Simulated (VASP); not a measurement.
Wanted: the native input for a VASP 6.6.1 run.

```yaml
Task: relaxation of cell and atoms
Functional: PBE
Potentials_or_basis: VASP PAW PBE potentials, release 64 (Se, Ta_pv)
Cutoff: 600 eV
k_mesh: 12 × 12 × 1
Occupations: gaussian, width 0.03 eV
Spin: collinear spin, ferromagnetic start
Starting_moments: "[0.0, 0.0, 1.0] μB"
Further_INCAR_settings: ALGO = Normal; EDIFF = 1e-06; AMIX = 0.2; BMIX = 0.0001; IBRION = 2; EDIFFG = -0.01; NSW = 90; ISIF = 3
```

The structure of TaSe2 lies in POSCAR:

```
TaSe2
1.0
    3.4741009300      0.0000000000      0.0000000000
   -1.7370504600      3.0086596600      0.0000000000
    0.0000000000      0.0000000000     21.3311946100
Se Ta
2 1
Direct
    0.3333333300      0.6666666600      0.4219173000
    0.3333333300      0.6666666600      0.5780827000
    0.6666666700      0.3333333400      0.5000000000
```

One way to write it, as run:

INCAR

```
SYSTEM = TaSe2
PREC = Accurate
ENCUT = 600
EDIFF = 1E-6
ISMEAR = 0
SIGMA = 0.03
LREAL = .False.
LASPH = .True.
NELM = 150
ALGO = Normal
ISIF = 3
LWAVE = .False.
LCHARG = .False.
ISPIN = 2
MAGMOM = 0 0 1
LORBIT = 11
LMAXMIX = 4
GGA = PE
IBRION = 2
NSW = 90
EDIFFG = -0.01
AMIX = 0.2
BMIX = 1E-4
AMIX_MAG = 0.8
BMIX_MAG = 1E-4
LATTICE_CONSTRAINTS = .TRUE. .TRUE. .FALSE.
```

KPOINTS

```
Automatic mesh
0
Gamma
  12 12 1
  0 0 0
```

Potentials or basis: VASP PAW PBE potentials, release 64 (Se, Ta_pv).

Run with:

```console
$ cat potpaw_PBE.64/Se/POTCAR potpaw_PBE.64/Ta_pv/POTCAR > POTCAR
$ mpirun -np 1 vasp_std > vasp.out
```

Results of the run:

The relaxed volume is 74.25 Å³/atom and the relaxed cell is a = 3.472 Å, b = 3.472 Å, c = 21.331 Å, α = 90.00°, β = 90.00°, γ = 120.00°. The space group after relaxing (to 0.05 Å) is P-6m2 (No. 187) and the energy gained by relaxing is 0.7 meV/atom. The ionic steps are 5, the largest force after relaxing is 0.003 eV/Å and the band gap on the k mesh is none (metal or under the smearing width). The net moment is -0.02 μB per cell and the valence electrons inside the program's atomic spheres are Se 3.88; Ta 8.72.

Run time: 6.1 min on 1 thread of Intel(R) Xeon(R) Platinum 8488C (Sapphire Rapids) (shared host), peak memory 0.57 GiB.
